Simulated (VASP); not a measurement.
# Ba4NaBi3O12 (Im-3m) in VASP: electric field gradients with r2SCAN

Aim: the electric field gradients of Ba4NaBi3O12 with r2SCAN.

All numbers are computed with VASP 6.6.1; they aren't measurements. Logs are shortened: lines on timing, memory, paths and dates and some standing lists are left out, and cuts for length are marked.

## (1) The cell of the first run

It takes space group Im-3m (No. 229, cubic). The conventional cell has a = 8.699 Å, b = 8.699 Å, c = 8.699 Å, α = 90.00°, β = 90.00°, γ = 90.00°. Na (site symmetry m-3m) has 6 O at 2.31 Å within 3.0 Å. Within 4.0 Å of Ba (site symmetry -3m) lie 12 O at 3.08 Å and 2 Na at 3.77 Å and 6 Bi at 3.77 Å. Bi (site symmetry 4/mmm) has 6 O at 2.04 to 2.17 Å within 2.7 Å. O (site symmetry 4mm) has 1 Bi at 2.04 Å and 1 Na at 2.31 Å within 2.7 Å. O (site symmetry -4m2) has 2 Bi at 2.17 Å within 2.9 Å.

## (2) Electric field gradients, r2SCAN

File POSCAR:

```
Ba4NaBi3O12
1.0
   -4.3496610000      4.3496610000      4.3496610000
    4.3496610000     -4.3496610000      4.3496610000
    4.3496610000      4.3496610000     -4.3496610000
Na Ba Bi O
1 4 3 12
Direct
    0.0000000000      0.0000000000      0.0000000000
    0.0000000000      0.5000000000      0.0000000000
    0.5000000000      0.0000000000      0.0000000000
    0.5000000000      0.5000000000      0.5000000000
    0.0000000000      0.0000000000      0.5000000000
    0.5000000000      0.0000000000      0.5000000000
    0.5000000000      0.5000000000      0.0000000000
    0.0000000000      0.5000000000      0.5000000000
    0.7349170000      0.7349170000      0.0000000000
    0.2500000000      0.5000000000      0.7500000000
    0.2650830000      0.0000000000      0.2650830000
    0.5000000000      0.7500000000      0.2500000000
    0.7500000000      0.2500000000      0.5000000000
    0.7500000000      0.5000000000      0.2500000000
    0.0000000000      0.7349170000      0.7349170000
    0.0000000000      0.2650830000      0.2650830000
    0.2650830000      0.2650830000      0.0000000000
    0.2500000000      0.7500000000      0.5000000000
    0.5000000000      0.2500000000      0.7500000000
    0.7349170000      0.0000000000      0.7349170000
```

File INCAR.step1:

```
SYSTEM = Ba4NaBi3O12
PREC = Accurate
ENCUT = 520
ISMEAR = -1
SIGMA = 0.02
LREAL = Auto
LASPH = .TRUE.
NELM = 100
NBANDS = 98
GGA = PE
ALGO = Normal
EDIFF = 1E-4
LWAVE = .TRUE.
LCHARG = .FALSE.
```

File INCAR.step2:

```
SYSTEM = Ba4NaBi3O12
PREC = Accurate
ENCUT = 520
EDIFF = 1E-8
ISMEAR = -1
SIGMA = 0.02
LREAL = Auto
LASPH = .TRUE.
NELM = 100
ALGO = Normal
ISIF = 2
LWAVE = .FALSE.
LCHARG = .FALSE.
METAGGA = R2SCAN
LMIXTAU = .TRUE.
LEFG = .TRUE.
NBANDS = 98
ISTART = 1
```

File KPOINTS:

```
regular mesh
0
G
  4 4 4
  0 0 0
```

Potentials or basis: VASP PAW PBE potentials, release 64 (Na_pv, Ba_sv, Bi_d, O).

The run is started by

```console
cat potpaw_PBE.64/Na_pv/POTCAR potpaw_PBE.64/Ba_sv/POTCAR potpaw_PBE.64/Bi_d/POTCAR potpaw_PBE.64/O/POTCAR > POTCAR
cp INCAR.step1 INCAR
mpirun -np 1 vasp_std > vasp.out
cp INCAR.step2 INCAR
mpirun -np 1 vasp_std > vasp.out
```

OUTCAR:

```text
SYSTEM = Ba4NaBi3O12
   PREC = Accurate
   ENCUT = 520
   EDIFF = 1E-8
   ISMEAR = -1
   LREAL = Auto
   LASPH = .TRUE.
   NELM = 100
   ISIF = 2
   METAGGA = R2SCAN
   ISTART = 1

 ion  position               nearest neighbor table
   1  0.000  0.000  0.000-   9 2.31  11 2.31  15 2.31  16 2.31  17 2.31  20 2.31   4 3.77   5 3.77
                             2 3.77   3 3.77   5 3.77   2 3.77   3 3.77   4 3.77
   2  0.000  0.500  0.000-  12 3.08  19 3.08  14 3.08  18 3.08  13 3.08  10 3.08  16 3.08  15 3.08
                            17 3.08   9 3.08  20 3.08  11 3.08   1 3.77   8 3.77   6 3.77   1 3.77
   3  0.500  0.000  0.000-  14 3.08  10 3.08  12 3.08  19 3.08  18 3.08  13 3.08  11 3.08  20 3.08
                             9 3.08  17 3.08  16 3.08  15 3.08   1 3.77   6 3.77   6 3.77   7 3.77
   4  0.500  0.500  0.500-  10 3.08  12 3.08  13 3.08  14 3.08  18 3.08  19 3.08   9 3.08  17 3.08
                            20 3.08  15 3.08  11 3.08  16 3.08   1 3.77   7 3.77   6 3.77   6 3.77
   5  0.000  0.000  0.500-  10 3.08  19 3.08  14 3.08  12 3.08  18 3.08  13 3.08  15 3.08  20 3.08
                            16 3.08  11 3.08  17 3.08   9 3.08   1 3.77   1 3.77   6 3.77   8 3.77
   6  0.500  0.000  0.500-  11 2.04  20 2.04  13 2.17  18 2.17  19 2.17  12 2.17   4 3.77   5 3.77
                             2 3.77   3 3.77   3 3.77   4 3.77   5 3.77   2 3.77
   7  0.500  0.500  0.000-   9 2.04  17 2.04  12 2.17  14 2.17  10 2.17  19 2.17   4 3.77   5 3.77
                             2 3.77   3 3.77   4 3.77   3 3.77   2 3.77   5 3.77
   8  0.000  0.500  0.500-  15 2.04  16 2.04  14 2.17  10 2.17  13 2.17  18 2.17   4 3.77   5 3.77
                             2 3.77   3 3.77   2 3.77   5 3.77   4 3.77   3 3.77
   9  0.735  0.735  0.000-   7 2.04   1 2.31   3 3.08   5 3.08   2 3.08   4 3.08
  10  0.250  0.500  0.750-   7 2.17   8 2.17   3 3.08   5 3.08   4 3.08   2 3.08
  11  0.265  0.000  0.265-   6 2.04   1 2.31   5 3.08   3 3.08   4 3.08   2 3.08
  12  0.500  0.750  0.250-   6 2.17   7 2.17   5 3.08   2 3.08   3 3.08   4 3.08
  13  0.750  0.250  0.500-   6 2.17   8 2.17   5 3.08   2 3.08   4 3.08   3 3.08
  14  0.750  0.500  0.250-   7 2.17   8 2.17   5 3.08   3 3.08   2 3.08   4 3.08
  15  0.000  0.735  0.735-   8 2.04   1 2.31   5 3.08   2 3.08   3 3.08   4 3.08
  16  0.000  0.265  0.265-   8 2.04   1 2.31   5 3.08   2 3.08   4 3.08   3 3.08
  17  0.265  0.265  0.000-   7 2.04   1 2.31   3 3.08   4 3.08   2 3.08   5 3.08
  18  0.250  0.750  0.500-   6 2.17   8 2.17   5 3.08   3 3.08   4 3.08   2 3.08
  19  0.500  0.250  0.750-   6 2.17   7 2.17   2 3.08   5 3.08   4 3.08   3 3.08
  20  0.735  0.000  0.735-   6 2.04   1 2.31   5 3.08   3 3.08   2 3.08   4 3.08

  LATTYP: Found a body centered cubic cell.
 ALAT       =     8.6993220000

  Lattice vectors:

 A1 = (  -4.3496610000,   4.3496610000,   4.3496610000)
 A2 = (   4.3496610000,  -4.3496610000,   4.3496610000)
 A3 = (   4.3496610000,   4.3496610000,  -4.3496610000)
[... 984 lines left out ...]
  in kB      -43.7743184    -43.7743184    -43.7743184      0.0000000      0.0000000     -0.0000000
  external PRESSURE =     -43.7743184 kB  Pullay stress =       0.0000000 kB

 VOLUME and BASIS-vectors are now :
 -----------------------------------------------------------------------------
  energy-cutoff  :      520.00
  volume of cell :      329.17
      direct lattice vectors                 reciprocal lattice vectors
    -4.349661000  4.349661000  4.349661000     0.000000000  0.114951487  0.114951487
     4.349661000 -4.349661000  4.349661000     0.114951487  0.000000000  0.114951487
     4.349661000  4.349661000 -4.349661000     0.114951487  0.114951487  0.000000000

 POSITION                                       TOTAL-FORCE (eV/Angst)
 -----------------------------------------------------------------------------------
      0.00000      0.00000      0.00000         0.000000      0.000000     -0.000000
      2.17483     -2.17483      2.17483         0.000000      0.000000     -0.000000
     -2.17483      2.17483      2.17483         0.000000      0.000000     -0.000000
      2.17483      2.17483      2.17483         0.000000      0.000000     -0.000000
      2.17483      2.17483     -2.17483         0.000000     -0.000000     -0.000000
      0.00000      4.34966      0.00000         0.000000     -0.000000     -0.000000
[... 12 lines left out ...]
      2.17483      4.34966      0.00000         0.000000      0.000000     -0.000000
      0.00000      6.39328      0.00000         0.000000     -0.565083     -0.000000
 -----------------------------------------------------------------------------------
    total drift:                               -0.000000     -0.000000      0.000000

  FREE ENERGIE OF THE ION-ELECTRON SYSTEM (eV)
  ---------------------------------------------------
  free  energy   TOTEN  =      -395.9664060020 eV

  energy  without entropy=     -395.9664060000  energy(sigma->0) =     -395.96640600

 Electric field gradients (V/A^2)
---------------------------------------------------------------------
 ion       V_xx      V_yy      V_zz      V_xy      V_xz      V_yz
---------------------------------------------------------------------
   1       0.000     0.000    -0.000     0.005     0.005     0.005
   2      -0.000     0.000    -0.000     6.420    -6.421     6.420
   3       0.000    -0.000    -0.000     6.420     6.420    -6.421
   4       0.000    -0.000    -0.000    -6.421    -6.421    -6.421
   5      -0.000    -0.000     0.000    -6.421     6.420     6.420
   6     227.953  -455.907   227.953    -0.001    -0.001    -0.001
[... 12 lines left out ...]
  19     124.613   -62.306   -62.306    -0.005    -0.005    -0.005
  20     -77.457   154.914   -77.457    -0.001    -0.003    -0.001
---------------------------------------------------------------------

 Electric field gradients after diagonalization (V/A^2)
 (convention: |V_zz| > |V_xx| > |V_yy|)
----------------------------------------------------------------------
 ion       V_xx      V_yy      V_zz     asymmetry (V_yy - V_xx)/ V_zz
----------------------------------------------------------------------
   1      -0.005    -0.005     0.010       0.000
   2       6.421     6.419   -12.840       0.000
   3       6.421     6.419   -12.840       0.000
   4       6.421     6.421   -12.841       0.000
   5       6.421     6.419   -12.840       0.000
   6     227.955   227.952  -455.907       0.000
[... 12 lines left out ...]
  19     -62.312   -62.301   124.613       0.000
  20     -77.460   -77.454   154.914       0.000
----------------------------------------------------------------------

           NMR quadrupolar parameters

 Cq : quadrupolar parameter    Cq=e*Q*V_zz/h
 eta: asymmetry parameters     (V_yy - V_xx)/ V_zz
 Q  : nuclear electric quadrupole moment in mb (millibarn)
----------------------------------------------------------------------
 ion       Cq(MHz)       eta       Q (mb)
----------------------------------------------------------------------
   1       0.000       0.000       1.000
   2      -0.031       0.000       1.000
   3      -0.031       0.000       1.000
   4      -0.031       0.000       1.000
   5      -0.031       0.000       1.000
   6      -1.102       0.000       1.000
[... 12 lines left out ...]
  19       0.301       0.000       1.000
  20       0.375       0.000       1.000
----------------------------------------------------------------------
```

OSZICAR.step1:

```text
N       E                     dE             d eps       ncg     rms          rms(c)
DAV:   1     0.201304755228E+04    0.20130E+04   -0.79679E+04  1616   0.182E+03
DAV:   2     0.219505445493E+03   -0.17935E+04   -0.17179E+04  1688   0.485E+02
DAV:   3    -0.108573909346E+03   -0.32808E+03   -0.31637E+03  1846   0.218E+02
DAV:   4    -0.133011600139E+03   -0.24438E+02   -0.24169E+02  2096   0.597E+01
DAV:   5    -0.134050970744E+03   -0.10394E+01   -0.10376E+01  2456   0.111E+01    0.253E+01
DAV:   6    -0.115403412229E+03    0.18648E+02   -0.98513E+01  2318   0.582E+01    0.103E+01
DAV:   7    -0.115638215849E+03   -0.23480E+00   -0.95493E+00  1848   0.992E+00    0.550E+00
DAV:   8    -0.115544880726E+03    0.93335E-01   -0.94789E-01  1960   0.408E+00    0.184E+00
DAV:   9    -0.115545345671E+03   -0.46495E-03   -0.12390E-01  2168   0.173E+00    0.577E-01
DAV:  10    -0.115544634008E+03    0.71166E-03   -0.69999E-02  2112   0.853E-01    0.281E-01
DAV:  11    -0.115545006963E+03   -0.37295E-03   -0.54000E-03  2176   0.314E-01    0.150E-01
DAV:  12    -0.115545651570E+03   -0.64461E-03   -0.23141E-03  2056   0.206E-01    0.565E-02
DAV:  13    -0.115545773187E+03   -0.12162E-03   -0.11535E-03  1800   0.104E-01    0.610E-02
DAV:  14    -0.115545713061E+03    0.60127E-04   -0.24714E-04  1360   0.631E-02
   1 F= -.11554571E+03 E0= -.11554571E+03  d E =-.127357E-04
```

Run time: 27 min. Hardware: 1 thread of Intel Xeon Platinum 8488C (Sapphire Rapids), shared host; peak memory 0.57 GiB.

Results:

* Free energy: -395.9664 eV
* Pressure: -4.4 GPa
* Largest force: 0.565 eV/Å
* Band gap on the k mesh: 0.68 eV, indirect (least direct gap 0.75 eV)

Forces in eV/Å, atoms in the order of the input:
```
Na   0.000  0.000  0.000
Ba   0.000  0.000  0.000
Ba   0.000  0.000  0.000
Ba   0.000  0.000  0.000
Ba   0.000  0.000  0.000
Bi   0.000  0.000  0.000
Bi   0.000  0.000  0.000
Bi   0.000  0.000  0.000
O    0.000  0.000 -0.565
O    0.000  0.000  0.000
O    0.000  0.565  0.000
O    0.000  0.000  0.000
O    0.000  0.000  0.000
O    0.000  0.000  0.000
O   -0.565  0.000  0.000
O    0.565  0.000  0.000
O    0.000  0.000  0.565
O    0.000  0.000  0.000
O    0.000  0.000  0.000
O    0.000 -0.565  0.000
```

Levels at points of the mesh, in eV from the valence-band top:
| k point | band 80 | band 81 | band 82 | band 83 | band 84 | band 85 |
| --- | --- | --- | --- | --- | --- | --- |
| (0.00, 0.00, 0.00) | -0.06 | -0.06 | -0.06 | 0.68 | 4.20 | 4.20 |
| (0.50, 0.00, 0.00) | -0.32 | -0.26 | -0.24 | 2.09 | 2.42 | 3.65 |
| (0.50, 0.50, 0.50) | 0.00 | 0.00 | 0.00 | 2.58 | 2.58 | 4.59 |

Electric field gradients, principal values (V/Å²):
```
atom    least   middle  greatest (by size)
1 Na   -0.005   -0.005               0.010
2 Ba    6.419    6.421             -12.840
3 Ba    6.419    6.421             -12.840
4 Ba    6.421    6.421             -12.841
5 Ba    6.419    6.421             -12.840
6 Bi  227.952  227.955            -455.907
7 Bi  227.952  227.955            -455.907
8 Bi  227.952  227.955            -455.907
 9 O  -77.454  -77.460             154.914
10 O  -62.301  -62.312             124.613
11 O  -77.454  -77.460             154.914
12 O  -62.301  -62.312             124.613
13 O  -62.301  -62.312             124.613
14 O  -62.301  -62.312             124.613
15 O  -77.454  -77.460             154.914
16 O  -77.454  -77.460             154.914
17 O  -77.454  -77.460             154.914
18 O  -62.301  -62.312             124.613
19 O  -62.301  -62.312             124.613
20 O  -77.454  -77.460             154.914
```

Caveat: without QUAD_EFG the Cq values of the log hold for a quadrupole moment of 1 mb, not for the nuclei; the PAW data sets were made with another functional, which shifts forces and pressure a little; spin-orbit coupling is left out, which moves the levels of the heavy elements. r2SCAN opens gaps a little over a GGA but as a rule still falls short of measured ones.
